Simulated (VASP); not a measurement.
# SmSb with r2SCAN + rVV10 + U: from relaxation to properties, part 6 of 11

Wanted: the relaxed cell of SmSb and its properties. The start is a cell from a database of measured crystal structures.

VASP 6.6.1, plane waves and PAW; the level of theory is named at each step.

Still holding for the runs below: The k-mesh is coarse for a metal. DFT+U on an f shell has many metastable occupations, and no search among them was made.

So far. Step 2 (Magnetic order: ferromagnetic): The run ends ferromagnetic with a largest moment of 5.50 μB, and the mesh shows no gap. Step 3 (Magnetic order: antiferromagnetic, q = (0, 0, 1/2)): The energy lies -22.8 meV an atom from the first pattern. The run ends antiferromagnetic with a largest moment of 5.54 μB, and the mesh shows no gap.

### Step 4. Magnetic order: antiferromagnetic, q = (1/2, 1/2, 0) (continued)

Level of this step: r2SCAN with rVV10, DFT+U (Sm f 7 eV), spin-polarised from an antiferromagnetic start; plane waves and PAW (Sm, Sb) (VASP).

OUTCAR, selected parts (step 4):

```text
  LATTYP: Found a simple tetragonal cell.
 ALAT       =     4.4321453045
 C/A-ratio  =     1.4142135624

 Subroutine GETGRP returns: Found 16 space group operations
 (whereof 16 operations were pure point group operations)

The static configuration has the point symmetry D_4h.

 Found     18 irreducible k-points:

   k-points           NKPTS =     18   k-points in BZ     NKDIM =     18   number of bands    NBANDS=     29

   dimension x,y,z NGX =    32 NGY =   32 NGZ =   48
   dimension x,y,z NGXF=    64 NGYF=   64 NGZF=   96

   ENCUT  =  450.0 eV  33.07 Ry    5.75 a.u.   7.67  7.67 10.84*2*pi/ulx,y,z

   NELECT =      42.0000    total number of electrons

atom =   1  type =  1  l = 3

 onsite density matrix

spin component  1

  0.9902 -0.0000 -0.0004 -0.0000  0.0000 -0.0000 -0.0000
 -0.0000  0.0012  0.0000  0.0000 -0.0000 -0.0000 -0.0000
 -0.0004  0.0000  0.9933  0.0000  0.0000 -0.0000 -0.0000
 -0.0000  0.0000  0.0000  0.0211  0.0000  0.0000  0.0000
  0.0000 -0.0000  0.0000  0.0000  0.9933  0.0000  0.0004
 -0.0000 -0.0000 -0.0000  0.0000  0.0000  0.9917 -0.0000
 -0.0000 -0.0000 -0.0000  0.0000  0.0004 -0.0000  0.9902

spin component  2

  0.0029 -0.0000  0.0013 -0.0000  0.0000  0.0000 -0.0000
 -0.0000  0.0002  0.0000 -0.0000 -0.0000  0.0000 -0.0000
  0.0013  0.0000  0.0029  0.0000  0.0000 -0.0000  0.0000
 -0.0000 -0.0000  0.0000  0.0051  0.0000 -0.0000  0.0000
  0.0000 -0.0000  0.0000  0.0000  0.0029  0.0000 -0.0013
  0.0000  0.0000 -0.0000 -0.0000  0.0000  0.0014  0.0000
 -0.0000 -0.0000  0.0000  0.0000 -0.0013  0.0000  0.0029

 occupancies and eigenvectors

  o =  0.0002  v =  0.0000  0.0000  0.0000  0.0000  0.0000  0.0000  0.0000 -0.0000 -1.0000  0.0000  0.0000 -0.0000  0.0000  0.0000      0.0000  0.0000  0.0000  0.0000  0.0000  0.0000  0.0000  0.0000  0.0000  0.0000  0.0000  0.0000  0.0000  0.0000
  o =  0.0012  v = -0.0000 -1.0000 -0.0000  0.0000  0.0000  0.0000  0.0000  0.0000  0.0000  0.0000  0.0000  0.0000  0.0000  0.0000      0.0000  0.0000  0.0000  0.0000  0.0000  0.0000  0.0000  0.0000  0.0000  0.0000  0.0000  0.0000  0.0000  0.0000
  o =  0.0014  v =  0.0000  0.0000  0.0000  0.0000  0.0000  0.0000  0.0000 -0.0000  0.0000  0.0000  0.0000 -0.0000  1.0000 -0.0000      0.0000  0.0000  0.0000  0.0000  0.0000  0.0000  0.0000  0.0000  0.0000  0.0000  0.0000  0.0000  0.0000  0.0000
  o =  0.0016  v =  0.0000  0.0000  0.0000  0.0000  0.0000  0.0000  0.0000 -0.0002  0.0000  0.0002  0.0000 -0.7033 -0.0000 -0.7109      0.0000  0.0000  0.0000  0.0000  0.0000  0.0000  0.0000  0.0000  0.0000  0.0000  0.0000  0.0000  0.0000  0.0000
  o =  0.0016  v =  0.0000  0.0000  0.0000  0.0000  0.0000  0.0000  0.0000  0.7109 -0.0000 -0.7033  0.0000 -0.0002  0.0000 -0.0002      0.0000  0.0000  0.0000  0.0000  0.0000  0.0000  0.0000  0.0000  0.0000  0.0000  0.0000  0.0000  0.0000  0.0000
  o =  0.0042  v =  0.0000  0.0000  0.0000  0.0000  0.0000  0.0000  0.0000 -0.7033 -0.0000 -0.7109  0.0000  0.0003  0.0000 -0.0003      0.0000  0.0000  0.0000  0.0000  0.0000  0.0000  0.0000  0.0000  0.0000  0.0000  0.0000  0.0000  0.0000  0.0000
  o =  0.0042  v =  0.0000  0.0000  0.0000  0.0000  0.0000  0.0000  0.0000 -0.0003  0.0000 -0.0003  0.0000 -0.7109 -0.0000  0.7033      0.0000  0.0000  0.0000  0.0000  0.0000  0.0000  0.0000  0.0000  0.0000  0.0000  0.0000  0.0000  0.0000  0.0000
  o =  0.0051  v =  0.0000  0.0000  0.0000  0.0000  0.0000  0.0000  0.0000  0.0000 -0.0000  0.0000  1.0000  0.0000 -0.0000 -0.0000      0.0000  0.0000  0.0000  0.0000  0.0000  0.0000  0.0000  0.0000  0.0000  0.0000  0.0000  0.0000  0.0000  0.0000
  o =  0.0211  v =  0.0000  0.0000  0.0000  1.0000  0.0000 -0.0000  0.0000  0.0000  0.0000  0.0000  0.0000  0.0000  0.0000  0.0000      0.0000  0.0000  0.0000  0.0000  0.0000  0.0000  0.0000  0.0000  0.0000  0.0000  0.0000  0.0000  0.0000  0.0000
  o =  0.9902  v = -0.0014  0.0000 -0.0002  0.0000  0.1345 -0.0000 -0.9909  0.0000  0.0000  0.0000  0.0000  0.0000  0.0000  0.0000      0.0000  0.0000  0.0000  0.0000  0.0000  0.0000  0.0000  0.0000  0.0000  0.0000  0.0000  0.0000  0.0000  0.0000
  o =  0.9902  v =  0.9909 -0.0000  0.1345  0.0000  0.0002  0.0000 -0.0014  0.0000  0.0000  0.0000  0.0000  0.0000  0.0000  0.0000      0.0000  0.0000  0.0000  0.0000  0.0000  0.0000  0.0000  0.0000  0.0000  0.0000  0.0000  0.0000  0.0000  0.0000
  o =  0.9917  v =  0.0000 -0.0000 -0.0000 -0.0000 -0.0000 -1.0000  0.0000  0.0000  0.0000  0.0000  0.0000  0.0000  0.0000  0.0000      0.0000  0.0000  0.0000  0.0000  0.0000  0.0000  0.0000  0.0000  0.0000  0.0000  0.0000  0.0000  0.0000  0.0000
  o =  0.9933  v = -0.0000 -0.0000  0.0000  0.0000 -0.9909  0.0000 -0.1345  0.0000  0.0000  0.0000  0.0000  0.0000  0.0000  0.0000      0.0000  0.0000  0.0000  0.0000  0.0000  0.0000  0.0000  0.0000  0.0000  0.0000  0.0000  0.0000  0.0000  0.0000
  o =  0.9933  v =  0.1345  0.0000 -0.9909 -0.0000 -0.0000  0.0000 -0.0000  0.0000  0.0000  0.0000  0.0000  0.0000  0.0000  0.0000      0.0000  0.0000  0.0000  0.0000  0.0000  0.0000  0.0000  0.0000  0.0000  0.0000  0.0000  0.0000  0.0000  0.0000

atom =   2  type =  1  l = 3

 onsite density matrix

spin component  1

  0.0029 -0.0000  0.0013 -0.0000  0.0000  0.0000 -0.0000
 -0.0000  0.0002 -0.0000  0.0000 -0.0000 -0.0000 -0.0000
  0.0013 -0.0000  0.0029  0.0000 -0.0000 -0.0000 -0.0000
 -0.0000  0.0000  0.0000  0.0051  0.0000  0.0000 -0.0000
[...]
o =  0.0042  v = -0.7033  0.0000 -0.7109  0.0000  0.0003  0.0000 -0.0003  0.0000  0.0000  0.0000  0.0000  0.0000  0.0000  0.0000      0.0000  0.0000  0.0000  0.0000  0.0000  0.0000  0.0000  0.0000  0.0000  0.0000  0.0000  0.0000  0.0000  0.0000
  o =  0.0042  v =  0.0003 -0.0000  0.0003  0.0000  0.7109 -0.0000 -0.7033  0.0000  0.0000  0.0000  0.0000  0.0000  0.0000  0.0000      0.0000  0.0000  0.0000  0.0000  0.0000  0.0000  0.0000  0.0000  0.0000  0.0000  0.0000  0.0000  0.0000  0.0000
  o =  0.0051  v =  0.0000 -0.0000  0.0000  1.0000 -0.0000  0.0000  0.0000  0.0000  0.0000  0.0000  0.0000  0.0000  0.0000  0.0000      0.0000  0.0000  0.0000  0.0000  0.0000  0.0000  0.0000  0.0000  0.0000  0.0000  0.0000  0.0000  0.0000  0.0000
  o =  0.0211  v =  0.0000  0.0000  0.0000  0.0000  0.0000  0.0000  0.0000 -0.0000 -0.0000  0.0000 -1.0000  0.0000  0.0000 -0.0000      0.0000  0.0000  0.0000  0.0000  0.0000  0.0000  0.0000  0.0000  0.0000  0.0000  0.0000  0.0000  0.0000  0.0000
  o =  0.9902  v =  0.0000  0.0000  0.0000  0.0000  0.0000  0.0000  0.0000  0.9908  0.0000  0.1345  0.0000 -0.0017  0.0000  0.0125      0.0000  0.0000  0.0000  0.0000  0.0000  0.0000  0.0000  0.0000  0.0000  0.0000  0.0000  0.0000  0.0000  0.0000
  o =  0.9902  v =  0.0000  0.0000  0.0000  0.0000  0.0000  0.0000  0.0000 -0.0125 -0.0000 -0.0017  0.0000 -0.1345  0.0000  0.9908      0.0000  0.0000  0.0000  0.0000  0.0000  0.0000  0.0000  0.0000  0.0000  0.0000  0.0000  0.0000  0.0000  0.0000
  o =  0.9917  v =  0.0000  0.0000  0.0000  0.0000  0.0000  0.0000  0.0000 -0.0000 -0.0000  0.0000  0.0000  0.0000  1.0000 -0.0000      0.0000  0.0000  0.0000  0.0000  0.0000  0.0000  0.0000  0.0000  0.0000  0.0000  0.0000  0.0000  0.0000  0.0000
  o =  0.9933  v =  0.0000  0.0000  0.0000  0.0000  0.0000  0.0000  0.0000  0.0000  0.0000 -0.0000  0.0000  0.9909 -0.0000  0.1345      0.0000  0.0000  0.0000  0.0000  0.0000  0.0000  0.0000  0.0000  0.0000  0.0000  0.0000  0.0000  0.0000  0.0000
  o =  0.9933  v =  0.0000  0.0000  0.0000  0.0000  0.0000  0.0000  0.0000  0.1345 -0.0000 -0.9909 -0.0000 -0.0000  0.0000 -0.0000      0.0000  0.0000  0.0000  0.0000  0.0000  0.0000  0.0000  0.0000  0.0000  0.0000  0.0000  0.0000  0.0000  0.0000

 E-fermi :   4.8434

 spin component 1
 k-point     1 :       0.0000    0.0000    0.0000
  band No.  band energies     occupation
    ...
     15      -1.6630      1.00000
     16       2.3367      1.00000
     17       4.3859      1.00000
     18       4.3859      1.00000
     19       4.6221      1.00000
     20       4.9575      0.00062
     21       5.5854      0.00000
     22       5.5854      0.00000
     23       6.0568      0.00000
     24       6.1387      0.00000
    ...

 k-point     2 :       0.2000    0.0000    0.0000
  band No.  band energies     occupation
    ...
     17       2.8123      1.00000
     18       3.7838      1.00000
     19       3.7874      1.00000
     20       4.3215      1.00000
     21       4.3953      1.00000
     22       5.6976      0.00000
     23       5.8768      0.00000
     24       6.0815      0.00000
     25       6.3451      0.00000
     26       6.9466      0.00000
    ...

 k-point     3 :       0.4000    0.0000    0.0000
  band No.  band energies     occupation
    ...
     17       2.0632      1.00000
     18       2.7682      1.00000
     19       3.1137      1.00000
     20       3.4052      1.00000
     21       3.4425      1.00000
     22       5.6461      0.00000
     23       6.1027      0.00000
     24       6.8839      0.00000
     25       7.4970      0.00000
     26       7.5661      0.00000
    ...

 k-point     4 :       0.2000    0.2000    0.0000
  band No.  band energies     occupation
    ...
     17       2.6974      1.00000
     18       2.8887      1.00000
     19       2.9994      1.00000
     20       4.3878      1.00000
     21       4.6164      1.00000
     22       5.3969      0.00000
     23       5.8019      0.00000
     24       6.1300      0.00000
     25       6.9808      0.00000
     26       7.0362      0.00000
    ...

  Total        1.0212170      1.0212170      0.3328175      0.0000000      0.0000000     -0.0000000
  in kB       13.2883679     13.2883679      4.3307173      0.0000000      0.0000000     -0.0000000
  external PRESSURE =      10.3024843 kB  Pullay stress =       0.0000000 kB

  energy-cutoff  :      450.00
  volume of cell :      123.13
      direct lattice vectors                 reciprocal lattice vectors
     3.134000000  3.134000000  0.000000000     0.159540523  0.159540523  0.000000000
    -3.134000000  3.134000000  0.000000000    -0.159540523  0.159540523  0.000000000
     0.000000000  0.000000000  6.268000000     0.000000000  0.000000000  0.159540523

 POSITION                                       TOTAL-FORCE (eV/Angst)
 -----------------------------------------------------------------------------------
      0.00000      0.00000      3.13400         0.000000      0.000000     -0.000000
      0.00000      3.13400      0.00000        -0.000000      0.000000      0.000000
      0.00000      0.00000      0.00000         0.000000     -0.000000     -0.000000
      0.00000      3.13400      3.13400        -0.000000     -0.000000     -0.000000
 -----------------------------------------------------------------------------------
    total drift:                                0.000000     -0.000000     -0.000000

  FREE ENERGIE OF THE ION-ELECTRON SYSTEM (eV)
  ---------------------------------------------------
  free  energy   TOTEN  =      -126.5330371773 eV

  energy  without entropy=     -126.5327475590  energy(sigma->0) =     -126.53289237

 total charge
# of ion       s       p       d       f       tot
--------------------------------------------------
    1        2.039   5.664   0.621   4.992  13.317
    2        2.039   5.664   0.621   4.992  13.317
    3        1.100   1.475   0.013   0.000   2.588
    4        1.100   1.475   0.013   0.000   2.588
--------------------------------------------------
tot          6.277  14.279   1.269   9.985  31.810

 magnetization (x)
# of ion       s       p       d       f       tot
--------------------------------------------------
    1       -0.026  -0.148   0.107   4.957   4.890
    2        0.026   0.148  -0.107  -4.957  -4.890
    3        0.004   0.028  -0.001   0.000   0.031
    4       -0.004  -0.028   0.001   0.000  -0.031
--------------------------------------------------
tot          0.000   0.000   0.000   0.000   0.000

[... 6 further parts left out ...]
```

Numbers from this step:

```yaml
scf_cycles: 42
irreducible_k_points: 18
symmetry_operations: 16
free_energy_toten: -126.5330 eV
energy_at_zero_smearing: -126.5329 eV
fermi_energy: 4.843 eV
pressure: 1.030 GPa
```

Spin moment in the PAW sphere by atom:

```
atom  spin moment in the PAW sphere (μB)
 Sm1                                4.89
 Sm2                               -4.89
 Sb3                                0.03
 Sb4                               -0.03
```

The energy lies -342.2 meV an atom from the first pattern. The run ends antiferromagnetic with a largest moment of 4.89 μB, and the mesh shows no gap.

### Step 5. The orders side by side

This step: collinear orders at r2SCAN, DFT+U (Sm f 7 eV); plane waves and PAW (VASP 6.6.1).

No new run; the numbers come from the runs before.

Patterns, by row:

```
                               start  atoms  energy less that of the first (meV/atom)  largest site moment (μB)          end state
                       ferromagnetic      2                                         0                       5.5      ferromagnetic
  antiferromagnetic, q = (0, 0, 1/2)      4                                     -22.8                      5.54  antiferromagnetic
antiferromagnetic, q = (1/2, 1/2, 0)      4                                    -342.2                      4.89  antiferromagnetic
```

The session goes on in the lowest magnetic state found: antiferromagnetic, q = (1/2, 1/2, 0). The next one lies 319.4 meV an atom higher.

Wall times in the study that this comes from, which may hold more runs than are used here (VASP, r2SCAN+U+rVV10, spin-polarised, SmSb, cutoff 450 eV), all on 4 MPI ranks of Intel Xeon Platinum 8488C (Sapphire Rapids), shared host:

| run | atoms | k-mesh | runs | wall time |
| --- | --- | --- | --- | --- |
| SCF | 2 | 6×6×6 | 1 | 2.8 min |
| SCF | 4 | 6×6×6 | 1 | 20 min |
| SCF | 4 | 5×5×4 | 1 | 5.5 min |
| cell relaxation | 4 | 5×5×4 | 2 | 12 to 23 min each |

(Continued in part 7 of 11.)

[Lines on the potential files, build, host, timing and source positions are cut from VASP's logs without a mark.]

[Logs are printed without paths, hosts, clocks, repeated set-up lines and the standing remarks that a program may print on its own settings, such as how far it seeks lower states.]

[Hosts, paths, dates, database ids (printed as entryN), source tags and the programs' standing remarks are cut or masked in the printed files.]

[A measured line is paired with the nearest computed mode of its activity, which favours agreement.]

[In band tables of VASP the shares of atoms and orbitals are scaled to a sum of 1 inside the atoms' spheres.]
